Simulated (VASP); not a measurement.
# Li2Ti2O5 (Ccc2) in VASP: electric field gradients with r2SCAN

Aim: the electric field gradients of Li2Ti2O5 with r2SCAN.

Everything below comes from runs of VASP 6.6.1. Logs are shortened: lines on timing, memory, paths and dates and some standing lists are left out, and cuts for length are marked.

**1. The cell of the first run**

The structure is orthorhombic, space group Ccc2 (No. 37). The conventional cell has a = 6.178 Å, b = 15.813 Å, c = 5.247 Å, α = 90.00°, β = 90.00°, γ = 90.00°. Within 2.6 Å of Li (site symmetry 1) lie 4 O at 2.00 to 2.03 Å and 1 Li at 2.53 Å. Within 2.3 Å of Ti (site symmetry 1) lie 4 O at 1.76 to 1.88 Å. Within 2.4 Å of O (site symmetry 2) lie 2 Ti at 1.83 Å. Within 2.3 Å of O (site symmetry 1) lie 1 Ti at 1.76 Å and 3 Li at 2.00 to 2.03 Å. Within 2.5 Å of O (site symmetry 1) lie 2 Ti at 1.87 to 1.88 Å and 1 Li at 2.00 Å.

**2. Electric field gradients, r2SCAN**

The input, POSCAR:

```
Li2Ti2O5
1.0
    3.0891210000     -7.9065590000      0.0000000000
    3.0891210000      7.9065590000      0.0000000000
    0.0000000000      0.0000000000      5.2471430000
Li Ti O
4 4 10
Direct
    0.5928730000      0.7036330000      0.3594070000
    0.7036330000      0.5928730000      0.8594070000
    0.4071270000      0.2963670000      0.3594070000
    0.2963670000      0.4071270000      0.8594070000
    0.9864640000      0.7009630000      0.3597410000
    0.7009630000      0.9864640000      0.8597410000
    0.2990370000      0.0135360000      0.8597410000
    0.0135360000      0.2990370000      0.3597410000
    0.0000000000      0.5000000000      0.4345000000
    0.5923690000      0.7257590000      0.9748090000
    0.7257590000      0.5923690000      0.4748090000
    0.9905690000      0.2411560000      0.0114070000
    0.2411560000      0.9905690000      0.5114070000
    0.7588440000      0.0094310000      0.5114070000
    0.0094310000      0.7588440000      0.0114070000
    0.4076310000      0.2742410000      0.9748090000
    0.2742410000      0.4076310000      0.4748090000
    0.5000000000      0.0000000000      0.9345000000
```

The input, INCAR.step1:

```
SYSTEM = Li2Ti2O5
ALGO = Normal ; EDIFF = 1E-4
ENCUT = 520 ; GGA = PE
ISMEAR = -1 ; LASPH = .True.
LCHARG = .False. ; LREAL = Auto
LWAVE = .True. ; NBANDS = 75
NELM = 100 ; PREC = Accurate
SIGMA = 0.02
```

The input, INCAR.step2:

```
SYSTEM = Li2Ti2O5
ALGO = Normal ; EDIFF = 1E-8
ENCUT = 520 ; ISIF = 2
ISMEAR = -1 ; ISTART = 1
LASPH = .True. ; LCHARG = .False.
LEFG = .True. ; LMIXTAU = .True.
LREAL = Auto ; LWAVE = .False.
METAGGA = R2SCAN ; NBANDS = 75
NELM = 100 ; PREC = Accurate
SIGMA = 0.02
```

The input, KPOINTS:

```
k-points
0
Gamma
  4 4 4
  0 0 0
```

Potentials or basis: VASP PAW PBE potentials, release 64 (Li_sv, Ti_sv, O).

On the command line:

```bash
$ cat potpaw_PBE.64/Li_sv/POTCAR potpaw_PBE.64/Ti_sv/POTCAR potpaw_PBE.64/O/POTCAR > POTCAR
$ cp INCAR.step1 INCAR
$ mpirun -np 1 vasp_std > vasp.out
$ cp INCAR.step2 INCAR
$ mpirun -np 1 vasp_std > vasp.out
```

OUTCAR:

```text
SYSTEM = Li2Ti2O5
   EDIFF = 1E-8
   ENCUT = 520
   ISIF = 2
   ISMEAR = -1
   ISTART = 1
   LASPH = .True.
   LREAL = Auto
   METAGGA = R2SCAN
   NELM = 100
   PREC = Accurate

 ion  position               nearest neighbor table
   1  0.593  0.704  0.359-  14 2.00  17 2.00  11 2.02  10 2.03   3 2.53
   2  0.704  0.593  0.859-  15 2.00  16 2.00  10 2.02  11 2.03   4 2.53
   3  0.407  0.296  0.359-  13 2.00  11 2.00  17 2.02  16 2.03   1 2.53
   4  0.296  0.407  0.859-  12 2.00  10 2.00  16 2.02  17 2.03   2 2.53
   5  0.986  0.701  0.360-  11 1.76   9 1.83  15 1.87  13 1.88
   6  0.701  0.986  0.860-  10 1.76  18 1.83  14 1.87  12 1.88
   7  0.299  0.014  0.860-  16 1.76  18 1.83  13 1.87  15 1.88
   8  0.014  0.299  0.360-  17 1.76   9 1.83  12 1.87  14 1.88
   9  0.000  0.500  0.434-   5 1.83   8 1.83
  10  0.592  0.726  0.975-   6 1.76   4 2.00   2 2.02   1 2.03
  11  0.726  0.592  0.475-   5 1.76   3 2.00   1 2.02   2 2.03
  12  0.991  0.241  0.011-   8 1.87   6 1.88   4 2.00
  13  0.241  0.991  0.511-   7 1.87   5 1.88   3 2.00
  14  0.759  0.009  0.511-   6 1.87   8 1.88   1 2.00
  15  0.009  0.759  0.011-   5 1.87   7 1.88   2 2.00
  16  0.408  0.274  0.975-   7 1.76   2 2.00   4 2.02   3 2.03
  17  0.274  0.408  0.475-   8 1.76   1 2.00   3 2.02   4 2.03
  18  0.500  0.000  0.934-   6 1.83   7 1.83

  LATTYP: Found a base centered orthorhombic cell.
 ALAT       =     6.1782420000
 B/A-ratio  =     2.5594850445
 C/A-ratio  =     0.8492938606

  Lattice vectors:

 A1 = (   3.0891210000,  -7.9065590000,   0.0000000000)
 A2 = (   3.0891210000,   7.9065590000,   0.0000000000)
 A3 = (   0.0000000000,   0.0000000000,   5.2471430000)

Analysis of symmetry for initial positions (statically):
=====================================================================
 Subroutine PRICEL returns:
 Original cell was already a primitive cell.

 Routine SETGRP: Setting up the symmetry group for a
 base centered orthorhombic supercell.

 Subroutine GETGRP returns: Found  4 space group operations
 (whereof  2 operations were pure point group operations)
 out of a pool of  8 trial point group operations.

The static configuration has the point symmetry C_2 .
 The point group associated with its full space group is C_2v.
[... 1773 lines left out ...]

  FORCE on cell =-STRESS in cart. coord.  units (eV):
  Direction    XX          YY          ZZ          XY          YZ          ZX
  --------------------------------------------------------------------------------------
  -------------------------------------------------------------------------------------
  Total       -5.5007806     -5.4729691     -4.7500911      0.0000000      0.0000000      0.0000000
  in kB      -34.3842515    -34.2104074    -29.6918454      0.0000000      0.0000000      0.0000000
  external PRESSURE =     -32.7621681 kB  Pullay stress =       0.0000000 kB

 VOLUME and BASIS-vectors are now :
 -----------------------------------------------------------------------------
  energy-cutoff  :      520.00
  volume of cell :      256.32
      direct lattice vectors                 reciprocal lattice vectors
     3.089121000 -7.906559000  0.000000000     0.161858341 -0.063238635  0.000000000
     3.089121000  7.906559000  0.000000000     0.161858341  0.063238635  0.000000000
     0.000000000  0.000000000  5.247143000     0.000000000  0.000000000  0.190579902

 POSITION                                       TOTAL-FORCE (eV/Angst)
 -----------------------------------------------------------------------------------
      4.00506      0.87573      1.88586        -0.024013     -0.060911     -0.033977
      4.00506     -0.87573      4.50943        -0.024013      0.060911     -0.033977
      2.17318     -0.87573      1.88586         0.024013      0.060911     -0.033977
      2.17318      0.87573      4.50943         0.024013     -0.060911     -0.033977
      5.21267     -2.25733      1.88761        -0.194984      0.250204      0.140325
      5.21267      2.25733      4.51118        -0.194984     -0.250204      0.140325
[... 10 lines left out ...]
      2.10639      1.05466      2.49139        -0.221799      0.276723     -0.135988
      1.54456     -3.95328      4.90346         0.000000      0.000000     -0.174814
 -----------------------------------------------------------------------------------
    total drift:                               -0.000001      0.000000      0.035300

  FREE ENERGIE OF THE ION-ELECTRON SYSTEM (eV)
  ---------------------------------------------------
  free  energy   TOTEN  =      -174.2422775944 eV

  energy  without entropy=     -174.2422775944  energy(sigma->0) =     -174.24227759

 Electric field gradients (V/A^2)
---------------------------------------------------------------------
 ion       V_xx      V_yy      V_zz      V_xy      V_xz      V_yz
---------------------------------------------------------------------
   1      -0.034     0.195    -0.161     0.101     0.085     0.322
   2      -0.034     0.195    -0.161    -0.101     0.085    -0.322
   3      -0.034     0.195    -0.161     0.101    -0.085    -0.322
   4      -0.034     0.195    -0.161    -0.101    -0.085     0.322
   5       4.502   -19.440    14.938    10.282    14.454     0.899
   6       4.502   -19.440    14.938   -10.282    14.454    -0.899
[... 10 lines left out ...]
  17      -2.278    -1.566     3.844     1.616    -2.969     0.602
  18     -12.469    13.853    -1.384    -6.283    -0.000     0.000
---------------------------------------------------------------------

 Electric field gradients after diagonalization (V/A^2)
 (convention: |V_zz| > |V_xx| > |V_yy|)
----------------------------------------------------------------------
 ion       V_xx      V_yy      V_zz     asymmetry (V_yy - V_xx)/ V_zz
----------------------------------------------------------------------
   1      -0.353    -0.069     0.422       0.672
   2      -0.353    -0.069     0.422       0.672
   3      -0.353    -0.069     0.422       0.672
   4      -0.353    -0.069     0.422       0.672
   5     -23.783    -2.317    26.100       0.822
   6     -23.783    -2.317    26.100       0.822
[... 10 lines left out ...]
  17      -4.495    -0.552     5.048       0.781
  18     -13.892    -1.384    15.276       0.819
----------------------------------------------------------------------

           NMR quadrupolar parameters

 Cq : quadrupolar parameter    Cq=e*Q*V_zz/h
 eta: asymmetry parameters     (V_yy - V_xx)/ V_zz
 Q  : nuclear electric quadrupole moment in mb (millibarn)
----------------------------------------------------------------------
 ion       Cq(MHz)       eta       Q (mb)
----------------------------------------------------------------------
   1       0.001       0.672       1.000
   2       0.001       0.672       1.000
   3       0.001       0.672       1.000
   4       0.001       0.672       1.000
   5       0.063       0.822       1.000
   6       0.063       0.822       1.000
[... 10 lines left out ...]
  17       0.012       0.781       1.000
  18       0.037       0.819       1.000
----------------------------------------------------------------------
```

OUTCAR.step1:

```text
SYSTEM = Li2Ti2O5
   EDIFF = 1E-4
   ENCUT = 520
   GGA = PE
   ISMEAR = -1
   LASPH = .True.
[... 1847 lines left out ...]
      5.21267      2.25733      4.51118        -0.118667     -0.174047      0.106804
[... 10 lines left out ...]
      2.10639      1.05466      2.49139        -0.097744      0.164072     -0.072550
      1.54456     -3.95328      4.90346        -0.000000     -0.000000     -0.103914
 -----------------------------------------------------------------------------------
    total drift:                               -0.000001      0.000000     -0.018936

  FREE ENERGIE OF THE ION-ELECTRON SYSTEM (eV)
  ---------------------------------------------------
  free  energy   TOTEN  =      -138.4030885714 eV

  energy  without entropy=     -138.4030885714  energy(sigma->0) =     -138.40308857
```

Wall time 54 min (1 thread of Intel Xeon Platinum 8559C (Emerald Rapids), shared host); peak memory 0.58 GiB.

Results:

```
Free energy                             : -174.2423 eV
Largest force                           : 0.380 eV/Å
Band gap on the k mesh                  : 4.22 eV (least direct gap 4.27 eV)
Largest electric field gradient by atom : Li +0.4; Ti +26.1; O +15.3, +5.0, -19.3 (each value once) V/Å²
```

Forces in eV/Å, atoms in the order of the input:
```
Li  -0.024 -0.061 -0.034
Li  -0.024  0.061 -0.034
Li   0.024  0.061 -0.034
Li   0.024 -0.061 -0.034
Ti  -0.195  0.250  0.140
Ti  -0.195 -0.250  0.140
Ti   0.195  0.250  0.140
Ti   0.195 -0.250  0.140
O    0.000  0.000 -0.175
O    0.222  0.277 -0.136
O    0.222 -0.277 -0.136
O   -0.201  0.053  0.117
O   -0.201 -0.053  0.117
O    0.201  0.053  0.117
O    0.201 -0.053  0.117
O   -0.222 -0.277 -0.136
O   -0.222  0.277 -0.136
O    0.000  0.000 -0.175
```

Levels at points of the mesh, in eV from the valence-band top:
| k point | band 57 | band 58 | band 59 | band 60 | band 61 | band 62 | band 63 | band 64 |
| --- | --- | --- | --- | --- | --- | --- | --- | --- |
| (0.00, 0.00, 0.00) | -0.51 | -0.39 | -0.29 | -0.25 | 4.29 | 4.32 | 4.36 | 4.58 |
| (0.50, 0.00, 0.00) | -0.46 | -0.27 | -0.23 | -0.18 | 4.22 | 4.22 | 4.64 | 4.66 |
| (0.50, 0.50, 0.00) | -0.52 | -0.40 | -0.20 | 0.00 | 4.27 | 4.31 | 4.32 | 4.60 |
| (0.00, 0.00, 0.50) | -0.33 | -0.33 | -0.16 | -0.16 | 4.50 | 4.50 | 4.87 | 4.87 |
| (0.50, 0.00, 0.50) | -0.47 | -0.44 | -0.32 | -0.12 | 4.56 | 4.57 | 4.73 | 4.77 |
| (0.50, 0.50, 0.50) | -0.29 | -0.29 | -0.11 | -0.11 | 4.55 | 4.55 | 4.79 | 4.79 |

Electric field gradients, principal values (V/Å²):
| atom | least | middle | greatest (by size) |
| --- | --- | --- | --- |
| 1 Li | -0.069 | -0.353 | 0.422 |
| 2 Li | -0.069 | -0.353 | 0.422 |
| 3 Li | -0.069 | -0.353 | 0.422 |
| 4 Li | -0.069 | -0.353 | 0.422 |
| 5 Ti | -2.317 | -23.783 | 26.100 |
| 6 Ti | -2.317 | -23.783 | 26.100 |
| 7 Ti | -2.317 | -23.783 | 26.100 |
| 8 Ti | -2.317 | -23.783 | 26.100 |
| 9 O | -1.384 | -13.892 | 15.276 |
| 10 O | -0.552 | -4.495 | 5.048 |
| 11 O | -0.552 | -4.495 | 5.048 |
| 12 O | 3.577 | 15.729 | -19.306 |
| 13 O | 3.577 | 15.729 | -19.306 |
| 14 O | 3.577 | 15.729 | -19.306 |
| 15 O | 3.577 | 15.729 | -19.306 |
| 16 O | -0.552 | -4.495 | 5.048 |
| 17 O | -0.552 | -4.495 | 5.048 |
| 18 O | -1.384 | -13.892 | 15.276 |

Caveat: the cutoff is under 1.25 times the usual one of these potentials, so pressure, stress and relaxed cells hold a basis-set (Pulay) error; without QUAD_EFG the Cq values of the log hold for a quadrupole moment of 1 mb, not for the nuclei; the PAW data sets were made with another functional, which shifts forces and pressure a little. A k mesh can miss the band edges.
